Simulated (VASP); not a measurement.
CdAg, 2 atoms in the cell. Symmetry: Pm-3m, No. 221, cubic system. Conventional cell: a = 3.388 Å, b = 3.388 Å, c = 3.388 Å, α = 90.00°, β = 90.00°, γ = 90.00°. Cd (site symmetry m-3m) has 8 Ag at 2.93 Å as nearest neighbours. Ag (site symmetry m-3m) has 8 Cd at 2.93 Å as nearest neighbours. 

* Program: VASP 6.6.1
* Task: relaxation of cell and atoms
* Functional: PBE
* Dispersion: D3(BJ)
* Potentials or basis: VASP PAW PBE potentials, release 64 (Cd, Ag)
* Cutoff: 600 eV
* k mesh: 12 × 12 × 12
* Occupations: gaussian, width 0.1 eV
* Spin: no spin polarisation
* Dipole correction: no
* Further INCAR settings: ALGO = Fast; EDIFF = 1e-06; IBRION = 2; EDIFFG = -0.005; NSW = 70; ISIF = 3

Potentials or basis: VASP PAW PBE potentials, release 64 (Cd, Ag).

Launch:

```bash
$ cat potpaw_PBE.64/Cd/POTCAR potpaw_PBE.64/Ag/POTCAR > POTCAR
$ mpirun -np 1 vasp_std > vasp.out
```

Hardware: 1 thread of Intel(R) Xeon(R) Platinum 8488C (Sapphire Rapids) (shared host).

Q: How long does it take, and how much memory?

A: Wall time 66 s on 1 thread of Intel(R) Xeon(R) Platinum 8488C (Sapphire Rapids), with other jobs on the host, peak memory 0.22 GiB. Counts: scf iterations 28, k points 84, ion steps 3.
